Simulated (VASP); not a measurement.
## Dynamics of AlNi3 at finite temperature

What do the atoms of AlNi3 do when heated? The start is a computed cell from the Materials Project.

Method: PBE, spin-polarised from a ferromagnetic start; plane waves and PAW (Ni, Al), in VASP 6.6.1.

Report form: the programs' logs are mostly left out.

## Step 1: Set-up

The structure is cubic, space group Pm-3m (No. 221). Conventional cell: a = 3.523 Å, b = 3.523 Å, c = 3.523 Å, α = 90.00°, β = 90.00°, γ = 90.00°. Ni has 8 Ni at 2.49 Å and 4 Al at 2.49 Å nearest. Nearest to Al lie 12 Ni at 2.49 Å. Farther neighbours are not listed.

Structure file:

```xyz
4
Lattice="3.5231 0.0000 0.0000 0.0000 3.5231 0.0000 0.0000 0.0000 3.5231" Properties=species:S:1:pos:R:3 pbc="T T T"
Ni    1.7615    1.7615    0.0000
Ni    1.7615    0.0000    1.7615
Ni    0.0000    1.7615    1.7615
Al    0.0000    0.0000    0.0000
```

## Step 2: Relax the host

The later steps need the crystal at this functional's own lattice; a raised cutoff keeps the stress reliable while the cell changes.

File INCAR:

```
SYSTEM = AlNi3
PREC = Accurate
ENCUT = 360
EDIFF = 1E-06
NELM = 120
ISMEAR = 1
SIGMA = 0.15
LREAL = .FALSE.
ALGO = Normal
GGA = PE
NBANDS = 26
ISPIN = 2
MAGMOM = 1 1 1 0
LASPH = .TRUE.
LMAXMIX = 4
LORBIT = 11
LWAVE = .FALSE.
LCHARG = .FALSE.
KPAR = 4
IBRION = 2
NSW = 40
ISIF = 3
EDIFFG = -0.02
POTIM = 0.4
```

File POSCAR:

```
AlNi3
1.0
    3.5230547267      0.0000000000      0.0000000000
    0.0000000000      3.5230547267      0.0000000000
    0.0000000000      0.0000000000      3.5230547267
Ni Al
3 1
Direct
    0.5000000000      0.5000000000      0.0000000000
    0.5000000000      0.0000000000      0.5000000000
    0.0000000000      0.5000000000      0.5000000000
    0.0000000000      0.0000000000      0.0000000000
```

File KPOINTS:

```
Automatic mesh
0
Gamma
7 7 7
0 0 0
```

Potentials, in the order of the species: Ni and Al (PBE family, release 64).

On the command line:

```sh
$ mpirun -np 4 vasp_std
```

Elapsed: 38 s, on 4 MPI ranks of AMD EPYC 7R43, shared host; peak memory 0.51 GiB.

The magnetic state follows from one typed start and may not be the lowest. The k-mesh is coarse for a metal. The run keeps the 48 symmetry operations of its start, so it cannot find a distortion of lower symmetry.

Relaxation path:

```tsv
step	energy less that of the first step (eV)	largest force (eV/Å)	pressure (GPa)	volume (Å³)
1	0.0000	0.0000	6.86	43.73
2	-0.0228	0.0000	-3.24	46.14
3	-0.0318	0.0000	0.07	45.27
```

```tsv
conventional cell, symmetrised	before	after	change
a (Å)	3.523	3.564	+1.2 %
b (Å)	3.523	3.564	+1.2 %
c (Å)	3.523	3.564	+1.2 %
volume (Å³/atom)	10.93	11.32	+3.5 %
```

The relaxed structure:

```
Ni Al
1.0
     3.56402    0.00000    0.00000
     0.00000    3.56402    0.00000
     0.00000    0.00000    3.56402
Ni Al
3 1
Direct
  0.50000 0.50000 0.00000
  0.50000 0.00000 0.50000
  0.00000 0.50000 0.50000
  0.00000 0.00000 0.00000
```

This step gave:

* electronic cycles: 37
* electrons: 33
* free energy (TOTEN): -21.91 eV
* energy at zero smearing: -21.91 eV
* Fermi energy: 9.462 eV
* moment of the cell, from the last line of the log: 0.7972 μB
* metallic: yes

Spin moment in the PAW sphere by atom:

```tsv
atom	spin moment in the PAW sphere (μB)
Ni1	0.283
Ni2	0.283
Ni3	0.283
Al4	-0.008
```

The run ended after 3 ionic steps, 0.032 eV below its first step, once forces and stress met EDIFFG = -0.02.

## Step 3: Molecular dynamics

System of this step: AlNi3. It takes space group Pm-3m (No. 221, cubic). Conventional cell: a = 3.564 Å, b = 3.564 Å, c = 3.564 Å, α = 90.00°, β = 90.00°, γ = 90.00°. Nearest to Ni lie 4 Al at 2.52 Å and 8 Ni at 2.52 Å. Nearest to Al lie 12 Ni at 2.52 Å. Farther neighbours are not listed.

Few k-points, a looser threshold and, at fixed cell, a modest cutoff make many steps affordable, at some cost in the accuracy of forces and more in that of pressure. The electronic smearing is set to the highest ionic temperature of the stage, and to no less than 300 K.

File INCAR:

```
SYSTEM = AlNi3
PREC = Normal
ENCUT = 230
EDIFF = 1E-04
NELM = 120
ISMEAR = -1
SIGMA = 0.1379
LREAL = Auto
ALGO = Fast
GGA = PE
NBANDS = 156
ISPIN = 2
MAGMOM = 1 1 1 1 1 1 1 1 1 1 1 1 1 1 1 1 1 1 1 1 1 1 1 1 0 0 0 0 0 0 0 0
LASPH = .TRUE.
LMAXMIX = 4
LWAVE = .FALSE.
LCHARG = .FALSE.
KPAR = 4
IBRION = 0
NSW = 210
POTIM = 2
TEBEG = 1600
TEEND = 1600
ISYM = 0
ISIF = 2
NELMIN = 4
MAXMIX = 40
NBLOCK = 1
RANDOM_SEED = 954495 0 0
NWRITE = 1
MDALGO = 2
SMASS = 1
```

File POSCAR:

```
AlNi3
1.0
    7.1280497996      0.0000000000      0.0000000000
    0.0000000000      7.1280497996      0.0000000000
    0.0000000000      0.0000000000      7.1280497996
Ni Al
24 8
Direct
    0.2500000000      0.2500000000      0.0000000000
    0.2500000000      0.2500000000      0.5000000000
    0.2500000000      0.7500000000      0.0000000000
    0.2500000000      0.7500000000      0.5000000000
    0.7500000000      0.2500000000      0.0000000000
    0.7500000000      0.2500000000      0.5000000000
    0.7500000000      0.7500000000      0.0000000000
    0.7500000000      0.7500000000      0.5000000000
    0.2500000000      0.0000000000      0.2500000000
    0.2500000000      0.0000000000      0.7500000000
    0.2500000000      0.5000000000      0.2500000000
    0.2500000000      0.5000000000      0.7500000000
    0.7500000000      0.0000000000      0.2500000000
    0.7500000000      0.0000000000      0.7500000000
    0.7500000000      0.5000000000      0.2500000000
    0.7500000000      0.5000000000      0.7500000000
    0.0000000000      0.2500000000      0.2500000000
    0.0000000000      0.2500000000      0.7500000000
    0.0000000000      0.7500000000      0.2500000000
    0.0000000000      0.7500000000      0.7500000000
    0.5000000000      0.2500000000      0.2500000000
    0.5000000000      0.2500000000      0.7500000000
    0.5000000000      0.7500000000      0.2500000000
    0.5000000000      0.7500000000      0.7500000000
    0.0000000000      0.0000000000      0.0000000000
    0.0000000000      0.0000000000      0.5000000000
    0.0000000000      0.5000000000      0.0000000000
    0.0000000000      0.5000000000      0.5000000000
    0.5000000000      0.0000000000      0.0000000000
    0.5000000000      0.0000000000      0.5000000000
    0.5000000000      0.5000000000      0.0000000000
    0.5000000000      0.5000000000      0.5000000000
```

File KPOINTS:

```
Automatic mesh
0
Monkhorst-Pack
2 2 2
0 0 0
```

On the command line:

```sh
$ mpirun -np 4 vasp_std
```

Elapsed: 1.7 h, on 4 MPI ranks; peak memory 1.6 GiB.

The trajectory, sampled:

```tsv
time (fs)	T (K)	potential (meV/atom)	conserved (meV/atom)
2.0	1600	0.0	0.00
30.0	657	150.9	0.27
58.0	2450	235.2	0.07
86.0	2544	449.5	-0.42
114.0	1197	418.5	0.45
142.0	1357	312.3	0.61
170.0	1871	220.4	0.68
198.0	1716	148.5	0.91
224.0	1243	96.8	1.14
252.0	1188	120.3	1.21
280.0	2007	200.5	1.07
308.0	1864	295.7	1.18
336.0	1430	315.9	1.47
364.0	1779	253.0	1.54
392.0	1585	218.1	1.84
420.0	1646	123.4	1.98
```

Mean square displacement at the end: Ni 0.043 Å², Al 0.067 Å².

Positions (Å) and forces (eV/Å) at 420.0 fs:

```xyz
32
Lattice="7.128 0.000 0.000 0.000 7.128 0.000 0.000 0.000 7.128" Properties=species:S:1:pos:R:3:forces:R:3 pbc="T T T"
Ni    1.941    1.498    0.022   -0.200    1.456   -0.073
Ni    1.678    1.783    3.572    1.213    1.006    0.177
Ni    1.946    5.603    0.006   -0.488   -0.885    0.479
Ni    1.639    5.466    3.816   -0.463   -1.056   -1.511
Ni    5.230    1.832    7.019    0.716    0.260    0.279
Ni    5.217    1.573    3.620    0.070    0.650   -0.702
Ni    5.283    5.153    7.080    0.638   -0.152    0.297
Ni    5.356    5.397    3.572    0.886   -0.238   -0.255
Ni    1.897    0.114    1.889   -0.669   -1.194   -0.376
Ni    1.680    0.142    5.339    0.786   -0.664   -0.588
Ni    1.675    3.445    1.735    1.132    0.776    1.018
Ni    1.708    3.536    5.533    0.579    0.188   -0.720
Ni    5.478    7.102    1.527   -1.278    0.201    1.214
Ni    5.449    6.936    5.323    0.429    1.188   -0.505
Ni    5.312    3.508    1.941    0.707   -0.064   -0.804
Ni    5.315    3.550    5.164    0.221    0.568    0.863
Ni    7.082    1.795    1.605   -0.100    0.042    0.446
Ni    0.003    1.811    5.431   -0.564    0.206    0.122
Ni    7.107    5.402    1.949    0.612   -0.313   -0.636
Ni    0.039    5.330    5.531   -0.174   -0.223   -0.641
Ni    3.568    1.761    1.732    0.523   -0.406    0.712
Ni    3.612    2.072    5.274   -1.303   -1.678   -0.100
Ni    3.716    5.380    1.803   -1.002    0.060   -0.991
Ni    3.540    5.322    5.187    0.043   -1.283    1.375
Al    7.127    0.038    7.082    0.166   -0.476    0.302
Al    7.118    0.265    3.456   -0.287   -1.443    0.343
Al    0.173    3.714    0.168   -1.572   -0.268   -1.104
Al    7.072    3.520    3.705    0.723    0.072   -1.043
Al    3.811    6.986    6.794   -1.272    1.259    1.537
Al    3.502    6.845    3.559    0.490    2.615    0.079
Al    3.510    3.541    0.087   -0.174    0.384   -0.121
Al    3.470    3.661    3.372   -0.385   -0.559    0.927
```

This step gave:

- electronic cycles: 858
- electrons: 264
- mean temperature over the second half: 1591 K
- mean potential energy over the second half: -5.198 eV/atom
- drift of conserved energy: 4.184 meV/atom/ps

Second half of the stage. Pair distribution g(r) against r; read off at these points:

```tsv
r (Å)	Ni-Ni	Ni-Al	Al-Al
0.04	0	0	0
0.21	0	0	0
0.47	0	0	0
0.64	0	0	0
0.90	0	0	0
1.07	0	0	0
1.24	0	0	0
1.50	0	0	0
1.67	0	0	0
1.84	0	0	0
2.10	0.189	0.295	0
2.27	1.43	2.45	0
2.53	3.45	4.48	0
2.70	1.60	2.96	0
2.87	0.562	0.752	0.437
3.13	0.3	0.123	0.368
3.30	0.521	0.064	1.85
3.47	0.844	0.025	2.67
3.56	0.973	0.032	2.78
3.73	0.684	0.054	2.01
3.90	0.537	0.424	0.809
4.16	1.12	1.73	0.174
4.33	1.96	2.78	0.064
4.50	1.44	2.06	0.148
4.76	0.817	0.422	1.19
4.93	1.07	0.192	2.81
5.01	1.13	0.169	3.37
5.10	1.09	0.171	2.97
5.36	0.808	0.771	1.11
5.53	1.07	1.46	0.324
5.61	1.12	1.54	0.219
5.79	0.945	1.32	0.43
5.96	0.657	0.579	0.897
```

Beyond half the shortest lattice vector, 3.6 Å, g(r) counts periodic images.

From every step, with the plain mean of all displacements taken off; figures from the saved frames alone differ a little. Table of mean square displacement by time:

```tsv
time (fs)	Ni (Å²)	Al (Å²)
10	0.00700	0.0103
20	0.0239	0.0299
30	0.0449	0.0420
40	0.066	0.0438
50	0.089	0.0567
60	0.121	0.109
70	0.165	0.186
80	0.213	0.211
90	0.256	0.196
100	0.286	0.192
110	0.296	0.188
120	0.287	0.173
130	0.265	0.159
140	0.237	0.146
150	0.202	0.126
160	0.163	0.106
170	0.124	0.102
180	0.0896	0.109
190	0.0619	0.102
200	0.0425	0.0756
210	0.0327	0.0506
220	0.0312	0.0397
230	0.0337	0.0393
240	0.0372	0.0419
250	0.0415	0.0442
260	0.0483	0.0472
270	0.0614	0.0523
280	0.0829	0.061
290	0.108	0.0723
300	0.129	0.0836
310	0.144	0.0992
320	0.153	0.122
330	0.158	0.146
340	0.157	0.152
350	0.149	0.134
360	0.136	0.111
370	0.120	0.102
380	0.102	0.102
390	0.0828	0.096
400	0.0647	0.0837
410	0.0502	0.0712
```

## Step 4: Results

```yaml
stage_1_nose_1600_to_1600_k: mean temperature over the second half 1591 K
```

Over the second half of the last stage the temperature averages 1591 K, against a target of 1600 K at its end. The stage lasts 418 fs, and over its second half the mean square displacements average 0.092 Å² for Ni and 0.084 Å² for Al. The run is short and the cell small, so averages carry sampling noise and a crystal can overheat past its melting point. The potential energy still drifts in the second half, so the structure has not settled and the averages are not those of equilibrium. Pair distances beyond half the cell's width count periodic images.

[Lines on the potential files, build, host, timing and source positions are cut from VASP's logs without a mark.]

[Logs are printed without paths, hosts, clocks, repeated set-up lines and the standing remarks that a program may print on its own settings, such as how far it seeks lower states.]

[Hosts, paths, dates, database ids (printed as entryN), source tags and the programs' standing remarks are cut or masked in the printed files.]

[Runs that stopped without an error message from VASP are left out.]
